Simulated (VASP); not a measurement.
# YbAl2 (Fd-3m) in VASP: further runs

The runs below take YbAl2 through single point, with PBE.

Program: VASP 6.6.1. These are calculated values, not measurements. Logs are shortened: lines on timing, memory, paths and dates and some standing lists are left out, and cuts for length are marked.

### 1 Starting point

It takes space group Fd-3m (No. 227, cubic). Conventional cell: a = 7.878 Å, b = 7.878 Å, c = 7.878 Å, α = 90.00°, β = 90.00°, γ = 90.00°. Yb (site symmetry -43m) has 12 Al at 3.27 Å and 4 Yb at 3.41 Å as nearest neighbours. Al (site symmetry -3m) is surrounded by 6 Al at 2.79 Å.

The cell is a database's computed one.

### 2 Single point, PBE

INCAR

```
SYSTEM = YbAl2
PREC = Accurate ; ENCUT = 520
EDIFF = 1E-7 ; ISMEAR = 0
SIGMA = 0.05 ; LREAL = .False.
LASPH = .True. ; NELM = 100
ALGO = Fast ; ISIF = 2
LWAVE = .False. ; LCHARG = .False.
GGA = PE ; NBANDS = 39
```

KPOINTS

```
Automatic mesh
0
Gamma
  10 10 10
  0 0 0
```

POSCAR

```
YbAl2
1.0
    0.0000000000      3.9389632272      3.9389632272
    3.9389632272      0.0000000000      3.9389632272
    3.9389632272      3.9389632272      0.0000000000
Yb Al
2 4
Direct
    0.2500000000      0.2500000000      0.2500000000
    0.0000000000      0.0000000000      0.0000000000
    0.6250000000      0.1250000000      0.6250000000
    0.6250000000      0.6250000000      0.1250000000
    0.1250000000      0.6250000000      0.6250000000
    0.6250000000      0.6250000000      0.6250000000
```

Potentials or basis: VASP PAW PBE potentials, release 64 (Yb, Al).

Launch:

```bash
cat potpaw_PBE.64/Yb/POTCAR potpaw_PBE.64/Al/POTCAR > POTCAR
mpirun -np 1 vasp_std > vasp.out
```

OUTCAR:

```text
SYSTEM = YbAl2
   PREC = Accurate
   ENCUT = 520
   EDIFF = 1E-7
   ISMEAR = 0
   LREAL = .False.
   LASPH = .True.
   NELM = 100
   ISIF = 2
   GGA = PE

 ion  position               nearest neighbor table
   1  0.250  0.250  0.250-   4 3.27   5 3.27   3 3.27   3 3.27   5 3.27   6 3.27   4 3.27   3 3.27
                             6 3.27   5 3.27   4 3.27   6 3.27   2 3.41   2 3.41   2 3.41   2 3.41
   2  0.000  0.000  0.000-   3 3.27   5 3.27   4 3.27   4 3.27   4 3.27   6 3.27   3 3.27   5 3.27
                             6 3.27   3 3.27   6 3.27   5 3.27   1 3.41   1 3.41   1 3.41   1 3.41
   3  0.625  0.125  0.625-   6 2.79   4 2.79   4 2.79   5 2.79   6 2.79   5 2.79   2 3.27   1 3.27
                             1 3.27   2 3.27   1 3.27   2 3.27
   4  0.625  0.625  0.125-   6 2.79   3 2.79   5 2.79   6 2.79   3 2.79   5 2.79   1 3.27   2 3.27
                             2 3.27   1 3.27   2 3.27   1 3.27
   5  0.125  0.625  0.625-   6 2.79   4 2.79   3 2.79   3 2.79   4 2.79   6 2.79   1 3.27   2 3.27
                             1 3.27   2 3.27   1 3.27   2 3.27
   6  0.625  0.625  0.625-   3 2.79   4 2.79   5 2.79   4 2.79   3 2.79   5 2.79   2 3.27   1 3.27
                             2 3.27   1 3.27   2 3.27   1 3.27

  LATTYP: Found a face centered cubic cell.
 ALAT       =     7.8779264544

  Lattice vectors:

 A1 = (   0.0000000000,   3.9389632272,   3.9389632272)
 A2 = (   3.9389632272,   0.0000000000,   3.9389632272)
 A3 = (   3.9389632272,   3.9389632272,   0.0000000000)

Analysis of symmetry for initial positions (statically):
=====================================================================
 Subroutine PRICEL returns:
 Original cell was already a primitive cell.

 Routine SETGRP: Setting up the symmetry group for a
 face centered cubic supercell.

 Subroutine GETGRP returns: Found 48 space group operations
 (whereof 24 operations were pure point group operations)
 out of a pool of 48 trial point group operations.

The static configuration has the point symmetry T_d .
 The point group associated with its full space group is O_h .

Analysis of symmetry for dynamics (positions and initial velocities):
=====================================================================
 Subroutine PRICEL returns:
 Original cell was already a primitive cell.

 Routine SETGRP: Setting up the symmetry group for a
 face centered cubic supercell.

 Subroutine GETGRP returns: Found 48 space group operations
 (whereof 24 operations were pure point group operations)
 out of a pool of 48 trial point group operations.

The dynamic configuration has the point symmetry T_d .
 The point group associated with its full space group is O_h .

 Subroutine INISYM returns: Found 48 space group operations
 (whereof 24 operations are pure point group operations),
 and found     1 'primitive' translations

----------------------------------------------------------------------------------------

                                     Primitive cell

  volume of cell :     122.2294

  direct lattice vectors                    reciprocal lattice vectors
     0.000000000  3.938963227  3.938963227    -0.126936956  0.126936956  0.126936956
     3.938963227  0.000000000  3.938963227     0.126936956 -0.126936956  0.126936956
     3.938963227  3.938963227  0.000000000     0.126936956  0.126936956 -0.126936956

  length of vectors
     5.570535218  5.570535218  5.570535218     0.219861256  0.219861256  0.219861256

  position of ions in fractional coordinates (direct lattice)
     0.250000000  0.250000000  0.250000000
     0.000000000  0.000000000  0.000000000
     0.625000000  0.125000000  0.625000000
     0.625000000  0.625000000  0.125000000
     0.125000000  0.625000000  0.625000000
     0.625000000  0.625000000  0.625000000

  ion indices of the primitive-cell ions
   primitive index   ion index
                 1           1
                 2           2
                 3           3
                 4           4
                 5           5
                 6           6

----------------------------------------------------------------------------------------

 KPOINTS: Automatic mesh

Automatic generation of k-mesh.
 Grid dimensions read from file:
 generate k-points for:   10   10   10

 Generating k-lattice:

  Cartesian coordinates                     Fractional coordinates (reciprocal lattice)
    -0.012693696  0.012693696  0.012693696     0.100000000  0.000000000  0.000000000
     0.012693696 -0.012693696  0.012693696     0.000000000  0.100000000  0.000000000
     0.012693696  0.012693696 -0.012693696     0.000000000  0.000000000  0.100000000

  Length of vectors
     0.021986126  0.021986126  0.021986126

  Shift w.r.t. Gamma in fractional coordinates (k-lattice)
     0.000000000  0.000000000  0.000000000

 Subroutine IBZKPT returns following result:
 ===========================================

 Found     47 irreducible k-points:

 Following reciprocal coordinates:
            Coordinates               Weight
  0.000000  0.000000  0.000000      1.000000
  0.100000  0.000000  0.000000      8.000000
  0.200000  0.000000  0.000000      8.000000
  0.300000  0.000000  0.000000      8.000000
  0.400000  0.000000  0.000000      8.000000
  0.500000  0.000000  0.000000      4.000000
[... 16 lines left out ...]
  0.300000  0.300000  0.000000      6.000000
  0.400000  0.300000  0.000000     24.000000
 [... further k-points ...]
   k-points           NKPTS =     47   k-points in BZ     NKDIM =     47   number of bands    NBANDS=     39
   number of dos      NEDOS =    301   number of ions     NIONS =      6
   total plane-waves  NPLWV =  74088
   dimension x,y,z NGX =    42 NGY =   42 NGZ =   42
   dimension x,y,z NGXF=    84 NGYF=   84 NGZF=   84
   ions per type =               2   4
   NGX,Y,Z   is equivalent  to a cutoff of  12.53, 12.53, 12.53 a.u.
   NGXF,Y,Z  is equivalent  to a cutoff of  25.07, 25.07, 25.07 a.u.
 SYSTEM =  YbAl2
   PREC   = accura    normal or accurate (medium, high low for compatibility)
   ISTART =      0    job   : 0-new  1-cont  2-samecut
   ICHARG =      2    charge: 1-file 2-atom 10-const
   ISPIN  =      1    spin polarized calculation?
   LNONCOLLINEAR =      F non collinear calculations
   LSORBIT =      F    spin-orbit coupling
   LASPH  =      T    aspherical Exc in radial PAW
   ENCUT  =  520.0 eV  38.22 Ry    6.18 a.u.  10.36 10.36 10.36*2*pi/ulx,y,z
   NELM   =    100;   NELMIN=  2; NELMDL= -5     # of ELM steps
   EDIFF  = 0.1E-06   stopping-criterion for ELM
   LREAL  =      F    real-space projection
   EDIFFG = 0.1E-05   stopping-criterion for IOM
   NSW    =      0    number of steps for IOM
   IBRION =     -1    ionic relax: 0-MD 1-quasi-New 2-CG
   NFREE  =      0    steps in history (QN), initial steepest desc. (CG)
   ISIF   =      2    stress and relaxation
   ISYM   =      2    0-nonsym 1-usesym 2-fastsym
   POTIM  = 0.5000    time-step for ionic-motion
   TEBEG  =    0.0;   TEEND  =   0.0 temperature during run
   PSTRESS=    0.0 pullay stress
   NELECT =      60.0000    total number of electrons
   NUPDOWN=      -1.0000    fix difference up-down
   EMIN   =  10.00;   EMAX   =-10.00  energy-range for DOS
   EFERMI =   0.00;   METHOD = LEGACY
   ISMEAR =     0;   SIGMA  =   0.05  broadening in eV -4-tet -1-fermi 0-gaus
   EFERMI_NEDOS =   21; number of points for ismear=-14 and -15
   IALGO  =     68    algorithm
   IMIX   =      4    mixing-type and parameters
     AMIX     =   0.40;   BMIX     =  1.00
     AMIX_MAG =   1.60;   BMIX_MAG =  1.00
  volume/ion in A,a.u.               =      20.37       137.47
  Fermi-wavevector in a.u.,A,eV,Ry     =   1.291417  2.440425 22.691240  1.667759
  Thomas-Fermi vector in A             =   2.423189
   LORBIT       =      0    0 simple, 1 ext, 2 COOP (PROOUT), +10 PAW based schemes
   GGA     = PE    functional components
   LHFCALC =     F    Hartree Fock is set to
   AEXX    =    0.0000 exact exchange contribution
   IVDW    =     0    specifies the selected vdW correction
   LEPSILON=     F    determine dielectric tensor
   LRPA    =     F    only Hartree local field effects (RPA)
 non-spin polarized calculation
 RMM-DIIS sequential band-by-band and
 Gauss-broadening in eV      SIGMA  =   0.05
  energy-cutoff  :      520.00
  volume of cell :      122.23
 maximum number of plane-waves:      3314
 NGX is ok and might be reduce to    42
   NGX = 21   NGY = 21   NGZ = 21

 number of electron      60.0000017 magnetization

 Free energy of the ion-electron system (eV)
  ---------------------------------------------------
  ext. energy  EPLUGINS =         0.00000000
  ---------------------------------------------------
  free energy    TOTEN  =       -24.64335072 eV

  energy without entropy =      -24.63662507  energy(sigma->0) =      -24.63998790

 E-fermi :   5.1013     XC(G=0): -10.3901

 val. band max:        5.0945049306   @ k =  -0.3000   0.1000   0.0000
 cond. band min:       5.1053320716   @ k =   0.3000   0.2000   0.0000
 fundamental gap:      0.0108271410
 Fermi energy:         5.1012724592

 k-point     1 :       0.0000    0.0000    0.0000
  band No.  band energies     occupation
      1     -46.2805      2.00000
      2     -46.2465      2.00000
      3     -18.6854      2.00000
      4     -18.6854      2.00000
      5     -18.6854      2.00000
      6     -18.4848      2.00000
[... 31 lines left out ...]
     38      10.3031      0.00000
     39      10.3320      0.00000

 k-point     2 :       0.1000    0.0000    0.0000
  band No.  band energies     occupation
      1     -46.2798      2.00000
      2     -46.2471      2.00000
      3     -18.6880      2.00000
      4     -18.6880      2.00000
      5     -18.6857      2.00000
      6     -18.4855      2.00000
[... 31 lines left out ...]
     38      10.0504      0.00000
     39      10.3468      0.00000

 k-point     3 :       0.2000    0.0000    0.0000
  band No.  band energies     occupation
      1     -46.2781      2.00000
      2     -46.2488      2.00000
      3     -18.6946      2.00000
      4     -18.6946      2.00000
      5     -18.6868      2.00000
      6     -18.4870      2.00000
[... 31 lines left out ...]
     38       9.2372      0.00000
     39      10.4344      0.00000

 k-point     4 :       0.3000    0.0000    0.0000
  band No.  band energies     occupation
      1     -46.2756      2.00000
      2     -46.2513      2.00000
      3     -18.7022      2.00000
      4     -18.7022      2.00000
      5     -18.6886      2.00000
      6     -18.4882      2.00000
[... 31 lines left out ...]
     38       8.5086      0.00000
     39      10.4739      0.00000
[... 754 lines left out ...]
     38       8.9620      0.00000
     39      10.2267      0.00000

 k-point    23 :       0.3000    0.3000    0.0000
  band No.  band energies     occupation
      1     -46.2735      2.00000
      2     -46.2535      2.00000
      3     -18.7205      2.00000
      4     -18.7205      2.00000
      5     -18.6469      2.00000
      6     -18.5307      2.00000
[... 31 lines left out ...]
     38       9.4580      0.00000
     39       9.4846      0.00000

 k-point    24 :       0.4000    0.3000    0.0000
  band No.  band energies     occupation
      1     -46.2710      2.00000
      2     -46.2559      2.00000
      3     -18.7283      2.00000
      4     -18.7260      2.00000
      5     -18.6354      2.00000
      6     -18.5432      2.00000
[... 31 lines left out ...]
     38       9.4967      0.00000
     39       9.5398      0.00000

 [... further k-points ...]

------------------------ aborting loop because EDIFF is reached ----------------------------------------

  FORCE on cell =-STRESS in cart. coord.  units (eV):
  Direction    XX          YY          ZZ          XY          YZ          ZX
  --------------------------------------------------------------------------------------
  -------------------------------------------------------------------------------------
  Total       -0.0875514     -0.0875514     -0.0875514      0.0000000     -0.0000000      0.0000000
  in kB       -1.1476192     -1.1476192     -1.1476192      0.0000000     -0.0000000      0.0000000
  external PRESSURE =      -1.1476192 kB  Pullay stress =       0.0000000 kB

 VOLUME and BASIS-vectors are now :
 -----------------------------------------------------------------------------
  energy-cutoff  :      520.00
  volume of cell :      122.23
      direct lattice vectors                 reciprocal lattice vectors
     0.000000000  3.938963227  3.938963227    -0.126936956  0.126936956  0.126936956
     3.938963227  0.000000000  3.938963227     0.126936956 -0.126936956  0.126936956
     3.938963227  3.938963227  0.000000000     0.126936956  0.126936956 -0.126936956

 POSITION                                       TOTAL-FORCE (eV/Angst)
 -----------------------------------------------------------------------------------
      1.96948      1.96948      1.96948        -0.000000     -0.000000     -0.000000
      0.00000      0.00000      0.00000         0.000000      0.000000      0.000000
      2.95422      4.92370      2.95422        -0.000000     -0.000000     -0.000000
      2.95422      2.95422      4.92370        -0.000000     -0.000000     -0.000000
      4.92370      2.95422      2.95422        -0.000000     -0.000000     -0.000000
      4.92370      4.92370      4.92370        -0.000000     -0.000000     -0.000000
 -----------------------------------------------------------------------------------
    total drift:                               -0.000000     -0.000000      0.000000

  FREE ENERGIE OF THE ION-ELECTRON SYSTEM (eV)
  ---------------------------------------------------
  free  energy   TOTEN  =       -24.6433507249 eV

  energy  without entropy=      -24.6366250732  energy(sigma->0) =      -24.63998790
```

Run time: 13 min. Hardware: 1 thread of Intel Xeon 6975P-C (Granite Rapids), shared host; peak memory 0.4 GiB.

Results:

- Free energy: -24.6434 eV
- Pressure: -0.1 GPa
- Band gap on the k mesh: none (metal or under the smearing width)

Caveat: without U or exact exchange the f levels are misplaced, which can shift volumes.

### 3 Single point, PBE

This run uses another cell than the first one, of 21.12 Å³/atom, 1.037 times its volume.

INCAR

```
  PREC = Accurate
  ENCUT = 520
  EDIFF = 1E-7
  ISMEAR = 0
  SIGMA = 0.05
  LREAL = False
  LASPH = True
  NELM = 100
  ALGO = Fast
  ISIF = 2
  LWAVE = False
  LCHARG = True
  GGA = PE
  LELF = True
  LVHAR = True
  NBANDS = 39
```

KPOINTS

```
regular mesh
0
Gamma
  10 10 10
```

POSCAR: that of step 2 with these lines changed.

```diff
@@ -2,5 +2,5 @@
 1.0
-    0.0000000000      3.9389632272      3.9389632272
-    3.9389632272      0.0000000000      3.9389632272
-    3.9389632272      3.9389632272      0.0000000000
+    0.0000000000      3.9865260000      3.9865260000
+    3.9865260000      0.0000000000      3.9865260000
+    3.9865260000      3.9865260000      0.0000000000
 Yb Al
```

Potentials or basis: VASP PAW PBE potentials, release 64 (Yb, Al).

Launch:

```bash
cat potpaw_PBE.64/Yb/POTCAR potpaw_PBE.64/Al/POTCAR > POTCAR
mpirun -np 1 vasp_std > vasp.out
```

OUTCAR:

```text
PREC = Accurate
   ENCUT = 520
   EDIFF = 1E-7
   ISMEAR = 0
   LREAL = False
   LASPH = True
   NELM = 100
   ISIF = 2
   GGA = PE

 ion  position               nearest neighbor table
   1  0.250  0.250  0.250-   3 3.31   5 3.31   3 3.31   5 3.31   6 3.31   4 3.31   5 3.31   6 3.31
                             3 3.31   4 3.31   6 3.31   4 3.31   2 3.45   2 3.45   2 3.45   2 3.45
   2  0.000  0.000  0.000-   3 3.31   4 3.31   6 3.31   4 3.31   5 3.31   6 3.31   3 3.31   5 3.31
                             6 3.31   3 3.31   5 3.31   4 3.31   1 3.45   1 3.45   1 3.45   1 3.45
   3  0.625  0.125  0.625-   6 2.82   4 2.82   4 2.82   5 2.82   6 2.82   5 2.82   1 3.31   1 3.31
                             2 3.31   1 3.31   2 3.31   2 3.31
   4  0.625  0.625  0.125-   6 2.82   3 2.82   5 2.82   6 2.82   3 2.82   5 2.82   2 3.31   1 3.31
                             2 3.31   1 3.31   1 3.31   2 3.31
   5  0.125  0.625  0.625-   6 2.82   4 2.82   3 2.82   3 2.82   4 2.82   6 2.82   1 3.31   2 3.31
                             1 3.31   2 3.31   1 3.31   2 3.31
   6  0.625  0.625  0.625-   3 2.82   4 2.82   5 2.82   4 2.82   3 2.82   5 2.82   2 3.31   1 3.31
                             2 3.31   1 3.31   2 3.31   1 3.31

  LATTYP: Found a face centered cubic cell.
 ALAT       =     7.9730520000

  Lattice vectors:

 A1 = (   0.0000000000,   3.9865260000,   3.9865260000)
[... 199 lines left out ...]
      1     -46.5600      2.00000
      2     -46.5311      2.00000
      3     -18.9556      2.00000
      4     -18.9556      2.00000
      5     -18.9556      2.00000
      6     -18.7758      2.00000
[... 997 lines left out ...]
     38       9.1439      0.00000
     39       9.1504      0.00000

 [... further k-points ...]

------------------------ aborting loop because EDIFF is reached ----------------------------------------

  FORCE on cell =-STRESS in cart. coord.  units (eV):
  Direction    XX          YY          ZZ          XY          YZ          ZX
  --------------------------------------------------------------------------------------
  -------------------------------------------------------------------------------------
  Total       -1.6150336     -1.6150336     -1.6150336      0.0000000      0.0000000      0.0000000
  in kB      -20.4210632    -20.4210632    -20.4210632      0.0000000      0.0000000      0.0000000
  external PRESSURE =     -20.4210632 kB  Pullay stress =       0.0000000 kB

 VOLUME and BASIS-vectors are now :
 -----------------------------------------------------------------------------
  energy-cutoff  :      520.00
  volume of cell :      126.71
      direct lattice vectors                 reciprocal lattice vectors
     0.000000000  3.986526000  3.986526000    -0.125422486  0.125422486  0.125422486
     3.986526000  0.000000000  3.986526000     0.125422486 -0.125422486  0.125422486
     3.986526000  3.986526000  0.000000000     0.125422486  0.125422486 -0.125422486

 POSITION                                       TOTAL-FORCE (eV/Angst)
 -----------------------------------------------------------------------------------
      1.99326      1.99326      1.99326         0.000000      0.000000      0.000000
      0.00000      0.00000      0.00000        -0.000000     -0.000000     -0.000000
      2.98989      4.98316      2.98989         0.000000      0.000000      0.000000
      2.98989      2.98989      4.98316         0.000000      0.000000      0.000000
      4.98316      2.98989      2.98989         0.000000      0.000000      0.000000
      4.98316      4.98316      4.98316         0.000000      0.000000      0.000000
 -----------------------------------------------------------------------------------
    total drift:                               -0.000000     -0.000000      0.000000

  FREE ENERGIE OF THE ION-ELECTRON SYSTEM (eV)
  ---------------------------------------------------
  free  energy   TOTEN  =       -24.6079255797 eV

  energy  without entropy=      -24.6033365819  energy(sigma->0) =      -24.60563108
```

It took 14 min on 1 thread of Intel Xeon 6975P-C (Granite Rapids), shared host; peak memory 0.42 GiB.

Results:

```yaml
Free_energy: -24.6079 eV
Pressure: -2.0 GPa
Band_gap_on_the_k_mesh: none (metal or under the smearing width)
```

Caveat: without U or exact exchange the f levels are misplaced, which can shift volumes. Spin-orbit coupling is left out, which matters for the levels of Yb.
